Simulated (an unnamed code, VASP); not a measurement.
# Ag4W11: VASP beside the unnamed code

Wanted: the spread between two codes on one cell, functional and k mesh. The structure shown is the end of the VASP relaxation below.

Program: the unnamed code. Level of theory: plane waves, with VASP 6.6.1 beside it; single point at PBE. Results are calculated unless marked as measured.

## Step 1: The structure

The cell holds 15 atoms: 11 W and 4 Ag. Its edges and angles: a = 6.931 Å, b = 6.931 Å, c = 6.931 Å, α = 109.5°, β = 109.5°, γ = 109.5°. It derives from AgW3. As first built, before any earlier steps moved the atoms (in the runner's words): sites of the Hf3Au structure (space group 221) filled with other elements, volume scaled by an estimate. Nearest the centre at fractional (0.125, 0.125, 0.250): W4 at 1.48 Å, Ag12 at 2.29 Å, Ag13 at 2.30 Å, W9 at 2.50 Å, W8 at 2.51 Å, W2 at 3.16 Å, W3 at 3.17 Å, W6 at 3.22 Å.

As a file:

```cif
data_structure
_symmetry_space_group_name_H-M 'P 1'
_symmetry_Int_Tables_number 1
_cell_length_a 6.9306
_cell_length_b 6.9306
_cell_length_c 6.9306
_cell_angle_alpha 109.471
_cell_angle_beta 109.471
_cell_angle_gamma 109.471
_cell_volume 256.26
loop_
_atom_site_label
_atom_site_type_symbol
_atom_site_fract_x
_atom_site_fract_y
_atom_site_fract_z
_atom_site_occupancy
W1 W 0.49969 0.75002 0.24906 1
W2 W 0.49992 0.24998 0.74904 1
W3 W 0.99952 0.74957 0.74892 1
W4 W 0.25258 0.99056 0.24323 1
W5 W 0.74678 0.50942 0.25487 1
W6 W 0.74627 0.99066 0.73710 1
W7 W 0.25355 0.50936 0.76150 1
W8 W 0.25326 0.24477 0.99053 1
W9 W 0.74613 0.73800 0.99053 1
W10 W 0.74660 0.25509 0.50808 1
W11 W 0.25339 0.76209 0.50805 1
Ag12 Ag 0.46819 0.48363 0.48343 1
Ag13 Ag 0.00056 0.01591 0.48438 1
Ag14 Ag 0.99952 0.48400 0.01465 1
Ag15 Ag 0.53136 0.01645 0.01526 1
```

## Step 2: VASP: relaxation, PBE

This run makes the geometry at which the two programs are then compared.

Lines of VASP's logs that name or quote its potential files are left out.

INCAR reads:

```
SYSTEM = Ag4W11
PREC = Normal
ENCUT = 280
EDIFF = 1E-05
NELM = 120
ISMEAR = 1
SIGMA = 0.15
LREAL = Auto
ALGO = Fast
GGA = PE
NBANDS = 70
LORBIT = 11
LWAVE = .FALSE.
LCHARG = .FALSE.
KPAR = 3
IBRION = 2
NSW = 50
ISIF = 2
EDIFFG = -0.04
POTIM = 0.4
MAXMIX = 40
ISYM = 0
```

POSCAR reads:

```
Ag4W11
1.0
   -4.0013708054      4.0013708054      4.0013708054
    4.0013708054     -4.0013708054      4.0013708054
    4.0013708054      4.0013708054     -4.0013708054
W Ag
11 4
Direct
    0.5028791514      0.7516894742      0.2529170062
    0.5033781684      0.2478587772      0.7490058373
    0.0023634163      0.7495691955      0.7501103743
    0.2514373455      0.0021013936      0.2508061106
    0.7483879793      0.4969546102      0.2477523602
    0.7493683798      0.0007657112      0.7515958739
    0.2493775882      0.4980662470      0.7474031382
    0.2557499998      0.2518271773      0.0025452800
    0.7448423042      0.7427876353     -0.0114964994
    0.7510770432      0.2494880043      0.4994788101
    0.2462772114      0.7543490939      0.5025136835
    0.5032732942      0.5067622700      0.5067213831
   -0.0037002580     -0.0008660573      0.4945966479
   -0.0047748105      0.4985649604     -0.0027948871
    0.4973933393     -0.0004256383     -0.0025411174
```

KPOINTS reads:

```
Automatic mesh
0
Gamma
3 3 3
0 0 0
```

Potentials, in the order of the species: W and Ag (PBE family, release 64).

Started as:

```bash
mpirun -np 3 vasp_std
```

Numbers of over 12 decimals in the logs are rounded to 6 here.

What it wrote:

```text
[banner, memory and clock lines left out]
running    3 mpi-ranks, on    1 nodes
 distrk:  each k-point on    1 cores,    3 groups
 distr:  one band on    1 cores,    1 groups

 POSCAR found type information on POSCAR W Ag
 POSCAR found :  2 types and      15 ions
 LDA part: xc-table for (Slater+PW92), standard interpolation
 POSCAR, INCAR and KPOINTS ok, starting setup
 FFT: planning ... GRIDC
 FFT: planning ... GRID_SOFT
 FFT: planning ... GRID
 WAVECAR not read
 entering main loop
       N       E                     dE             d eps       ncg     rms          rms(c)
DAV:   1     0.312879835229E+03    0.31288E+03   -0.35248E+04  1960   0.875E+02
DAV:   2    -0.118698769180E+03   -0.43158E+03   -0.40367E+03  2188   0.240E+02
DAV:   3    -0.152822975087E+03   -0.34124E+02   -0.32187E+02  2784   0.580E+01
DAV:   4    -0.154017652189E+03   -0.11947E+01   -0.11792E+01  2576   0.105E+01
DAV:   5    -0.154057557558E+03   -0.39905E-01   -0.39804E-01  2848   0.184E+00    0.663E+01
RMM:   6    -0.145200620890E+03    0.88569E+01   -0.35232E+01  1961   0.207E+01    0.337E+01
RMM:   7    -0.142946000503E+03    0.22546E+01   -0.86550E+00  1964   0.989E+00    0.881E+00
RMM:   8    -0.142812888670E+03    0.13311E+00   -0.34474E+00  2002   0.579E+00    0.250E+00
RMM:   9    -0.142892684531E+03   -0.79796E-01   -0.10038E+00  2331   0.240E+00    0.148E+00
RMM:  10    -0.142900382530E+03   -0.76980E-02   -0.16477E-01  2619   0.884E-01    0.142E+00
RMM:  11    -0.142890481754E+03    0.99008E-02   -0.75445E-02  1970   0.103E+00    0.121E+00
RMM:  12    -0.142886129505E+03    0.43522E-02   -0.28858E-02  1999   0.517E-01    0.865E-01
RMM:  13    -0.142880082179E+03    0.60473E-02   -0.19273E-02  2059   0.469E-01    0.306E-01
RMM:  14    -0.142879811828E+03    0.27035E-03   -0.10230E-02  2200   0.236E-01    0.164E-01
RMM:  15    -0.142879897823E+03   -0.85995E-04   -0.19053E-03  2149   0.125E-01    0.915E-02
RMM:  16    -0.142879964325E+03   -0.66502E-04   -0.69185E-04  2597   0.534E-02    0.529E-02
RMM:  17    -0.142879955394E+03    0.89319E-05   -0.14545E-04  2185   0.306E-02    0.230E-02
RMM:  18    -0.142879960563E+03   -0.51697E-05   -0.36088E-05  1365   0.146E-02
   1 F= -.14287996E+03 E0= -.14287926E+03  d E =-.142880E+03
[... from here on, the cycles between the ionic steps are left out ...]
   2 F= -.14303953E+03 E0= -.14304171E+03  d E =-.159573E+00
   3 F= -.14307399E+03 E0= -.14307717E+03  d E =-.194033E+00
   4 F= -.14310518E+03 E0= -.14310978E+03  d E =-.311911E-01
   5 F= -.14312978E+03 E0= -.14313622E+03  d E =-.557870E-01
   6 F= -.14315806E+03 E0= -.14316405E+03  d E =-.282758E-01
   7 F= -.14317676E+03 E0= -.14318086E+03  d E =-.469790E-01
   8 F= -.14317780E+03 E0= -.14318120E+03  d E =-.480150E-01
   9 F= -.14319350E+03 E0= -.14319523E+03  d E =-.157013E-01
  10 F= -.14319433E+03 E0= -.14319564E+03  d E =-.165359E-01
 curvature:  -3.56 expect dE=-0.697E-02 dE for cont linesearch -0.310E-05
 trial: gam= 0.18914 g(F)=  0.196E-02 g(S)=  0.000E+00 ort = 0.169E-03 (trialstep = 0.219E+01)
 search vector abs. value=  0.320E-02
 bond charge predicted
       N       E                     dE             d eps       ncg     rms          rms(c)
DAV:   1    -0.143195589785E+03   -0.12628E-02   -0.32178E+00  1972   0.553E+00    0.163E-01
RMM:   2    -0.143196785816E+03   -0.11960E-02   -0.16863E-02  1966   0.597E-01    0.160E-01
RMM:   3    -0.143196707683E+03    0.78133E-04   -0.35483E-03  2200   0.202E-01    0.829E-02
RMM:   4    -0.143196737324E+03   -0.29641E-04   -0.93497E-04  2266   0.879E-02    0.512E-02
RMM:   5    -0.143196734655E+03    0.26694E-05   -0.25958E-04  2337   0.395E-02    0.372E-02
RMM:   6    -0.143196728069E+03    0.65856E-05   -0.75185E-05  1851   0.209E-02
  11 F= -.14319673E+03 E0= -.14319795E+03  d E =-.239635E-02
 trial-energy change:   -0.002396  1 .order   -0.002230   -0.004358   -0.000102
 step:   2.2347(harm=  2.2448)  dis= 0.00937  next Energy=  -143.196729 (dE=-0.240E-02)
 reached required accuracy - stopping structural energy minimisation
```

From OUTCAR (step 2):

```text
ion  position               nearest neighbor table
   1  0.503  0.752  0.253-  13 2.79  10 2.82   6 2.82  12 2.82   8 2.83   5 2.83   4 2.84  15 2.85
                             7 2.86  11 2.86   9 2.87  14 2.87
   2  0.503  0.248  0.749-  14 2.78   6 2.79  11 2.79   9 2.80  15 2.81  10 2.81   4 2.82   5 2.82
                             8 2.84  12 2.84   7 2.85  13 2.87
   3  0.002  0.750  0.750-  11 2.78  15 2.80   9 2.81  14 2.82   7 2.82  12 2.82  10 2.83   4 2.83
                             8 2.84   5 2.84   6 2.85  13 2.86
   4  0.251  0.002  0.251-   8 2.82   2 2.82  13 2.82  15 2.83  11 2.83  10 2.83   3 2.83   1 2.84
                            14 2.85  12 2.86   9 2.87
   5  0.748  0.497  0.248-   8 2.79  15 2.81  14 2.81  11 2.82   2 2.82  10 2.82   1 2.83  13 2.84
                             3 2.84  12 2.85   9 2.86
   6  0.749  0.001  0.752-   2 2.79  12 2.80   9 2.80  14 2.82  15 2.82   1 2.82  10 2.83  11 2.85
                            13 2.85   3 2.85   8 2.87
   7  0.249  0.498  0.747-  12 2.80   9 2.80  10 2.82   3 2.82  13 2.82  11 2.84   8 2.84  15 2.84
                            14 2.85   2 2.85   1 2.86
   8  0.256  0.252  0.003-   5 2.79  15 2.80   4 2.82   1 2.83   2 2.84   7 2.84   3 2.84  12 2.85
                             6 2.87  14 2.87  13 2.87
   9  0.745  0.743  0.989-  12 2.73  14 2.80   2 2.80   6 2.80   7 2.80   3 2.81  15 2.85   5 2.86
                            13 2.86   1 2.87   4 2.87
  10  0.751  0.249  0.499-  13 2.80   2 2.81  14 2.82   1 2.82   7 2.82   5 2.82   4 2.83   3 2.83
                             6 2.83  15 2.84  12 2.86
  11  0.246  0.754  0.503-   3 2.78   2 2.79  13 2.80  15 2.80   5 2.82   4 2.83   7 2.84   6 2.85
                            12 2.86  14 2.86   1 2.86
  12  0.503  0.507  0.507-   9 2.73   6 2.80   7 2.80   1 2.82   3 2.82   2 2.84   5 2.85   8 2.85
                            11 2.86   4 2.86  10 2.86
  13  0.996  0.999  0.495-   1 2.79  11 2.80  10 2.80   7 2.82   4 2.82   5 2.84   6 2.85   3 2.86
                             9 2.86   2 2.87   8 2.87
  14  0.995  0.499  0.997-   2 2.78   9 2.80   5 2.81  10 2.82   6 2.82   3 2.82   4 2.85   7 2.85
                            11 2.86   8 2.87   1 2.87
  15  0.497  1.000  0.997-   8 2.80  11 2.80   3 2.80   2 2.81   5 2.81   6 2.82   4 2.83   7 2.84
                            10 2.84   1 2.85   9 2.85

 Found     14 irreducible k-points:

   k-points           NKPTS =     14   k-points in BZ     NKDIM =     14   number of bands    NBANDS=     70

   dimension x,y,z NGX =    28 NGY =   28 NGZ =   28
   dimension x,y,z NGXF=    56 NGYF=   56 NGZF=   56

   ENCUT  =  280.0 eV  20.58 Ry    4.54 a.u.   9.46  9.46  9.46*2*pi/ulx,y,z

   NELECT =     110.0000    total number of electrons

 k-points in reciprocal lattice and weights: Automatic mesh
   0.00000000  0.00000000  0.00000000       0.037
   0.33333333  0.00000000  0.00000000       0.074
   0.00000000  0.33333333  0.00000000       0.074
   0.00000000  0.00000000  0.33333333       0.074
   0.33333333  0.00000000 -0.33333333       0.074
   0.33333333 -0.33333333  0.00000000       0.074
   0.00000000  0.33333333 -0.33333333       0.074
   0.33333333  0.33333333  0.00000000       0.074
   0.00000000  0.33333333  0.33333333       0.074
[...]
0.33333333 -0.33333333  0.33333333       0.074
   0.33333333  0.33333333 -0.33333333       0.074

 average (electrostatic) potential at core
       1 -38.2100       2 -38.2121       3 -38.3444       4 -38.4277       5 -38.4288
       6 -38.4270       7 -38.4246       8 -38.4303       9 -38.4233      10 -38.4287
      11 -38.4243      12 -72.7451      13 -72.7462      14 -72.7461      15 -72.7456

 E-fermi :   7.2212

 k-point     1 :       0.0000    0.0000    0.0000
  band No.  band energies     occupation
    ...
     50       6.2398      2.00000
     51       6.3700      2.00000
     52       6.9176      2.01478
     53       7.1959      1.28080
     54       7.1981      1.25776
     55       7.2775      0.41153
     56       7.8586     -0.00000
     57       7.9255     -0.00000
     58       7.9293     -0.00000
     59       7.9460     -0.00000
    ...

 k-point     2 :       0.3333    0.0000    0.0000
  band No.  band energies     occupation
    ...
     50       6.1865      2.00000
     51       6.3019      2.00000
     52       6.3611      2.00000
     53       6.7788      2.00025
     54       7.2412      0.77698
     55       7.2763      0.42191
     56       7.4357     -0.06123
     57       7.7118     -0.00004
     58       7.8779     -0.00000
     59       8.0092     -0.00000
    ...

 k-point     3 :       0.0000    0.3333    0.0000
  band No.  band energies     occupation
    ...
     50       6.2066      2.00000
     51       6.2779      2.00000
     52       6.4432      2.00000
     53       6.6933      2.00001
     54       6.6968      2.00001
     55       7.3425      0.01549
     56       7.5812     -0.00358
     57       7.6581     -0.00030
     58       7.9286     -0.00000
     59       7.9335     -0.00000
    ...

  Total        0.5722979    -10.1505783    -10.2401205     -0.0071260     -0.0311517     -0.0083147
  in kB        3.5780494    -63.4621789    -64.0220038     -0.0445520     -0.1947628     -0.0519842
  external PRESSURE =     -41.3020444 kB  Pullay stress =       0.0000000 kB

  energy-cutoff  :      280.00
  volume of cell :      256.26
      direct lattice vectors                 reciprocal lattice vectors
    -4.001370805  4.001370805  4.001370805     0.000000000  0.124957177  0.124957177
     4.001370805 -4.001370805  4.001370805     0.124957177  0.000000000  0.124957177
     4.001370805  4.001370805 -4.001370805     0.124957177  0.124957177  0.000000000

 POSITION                                       TOTAL-FORCE (eV/Angst)
 -----------------------------------------------------------------------------------
      1.99822     -0.00505      4.00397         0.005230      0.021233      0.003214
      1.99707      3.99734      0.00343         0.000200      0.011862     -0.000190
      1.99657      3.99686      4.00201         0.009560      0.007447      0.008926
      3.92618     -1.97971      4.00106        -0.011301      0.018033      0.011353
      0.07002      1.96960      4.00669         0.015734     -0.012798     -0.021553
      3.92730      1.97150      4.00072        -0.021516     -0.014415      0.013639
      4.07062      2.02346      0.00565         0.022561      0.010920     -0.021618
      3.92951      3.99745     -1.97066        -0.026586     -0.000019      0.002759
      3.93095      3.99598      1.97508        -0.025778      0.013032     -0.002641
      0.06630      3.99976      1.97512         0.024276     -0.012550     -0.009339
      4.06840     -0.00261      2.03040         0.021168     -0.003626      0.008742
      1.99617      1.87259      1.87419        -0.004178     -0.009771      0.032131
      1.99957      1.87677     -1.87227        -0.001348     -0.032647     -0.018711
     -2.00420      2.12144      5.87749         0.001435      0.003685      0.010440
     -1.99929      2.12138      2.13094        -0.009455     -0.000387     -0.017151
 -----------------------------------------------------------------------------------
    total drift:                               -0.008915     -0.003780      0.011833

  FREE ENERGIE OF THE ION-ELECTRON SYSTEM (eV)
  ---------------------------------------------------
  free  energy   TOTEN  =      -143.1967280694 eV

  energy  without entropy=     -143.2003974766  energy(sigma->0) =     -143.19795121

 reached required accuracy - stopping structural energy minimisation

 total charge
# of ion       s       p       d       tot
------------------------------------------
    1        0.669   0.632   4.216   5.517
    2        0.668   0.632   4.215   5.515
    3        0.672   0.591   4.159   5.422
    4        0.653   0.558   4.133   5.343
    5        0.653   0.558   4.134   5.345
    6        0.653   0.558   4.134   5.345
    7        0.653   0.559   4.134   5.346
    8        0.652   0.558   4.132   5.342
    9        0.653   0.558   4.135   5.347
   10        0.652   0.558   4.132   5.342
   11        0.653   0.558   4.134   5.346
   12        0.535   0.583   8.990  10.109
   13        0.535   0.583   8.990  10.109
   14        0.535   0.583   8.991  10.109
   15        0.536   0.583   8.991  10.109
--------------------------------------------------
tot          9.374   8.652  81.620  99.646

[... 3 further parts left out ...]
```

The data set W keeps the semicore shell frozen, which is cheaper and a little less accurate.

[end of part 1 of 2]

[Lines on the potential files, build, host, timing and source positions are cut from VASP's logs without a mark.]

[Logs are printed without paths, hosts, clocks, repeated set-up lines and the standing remarks that a program may print on its own settings, such as how far it seeks lower states.]

[Hosts, paths, dates, database ids (printed as entryN), source tags and the programs' standing remarks are cut or masked in the printed files.]
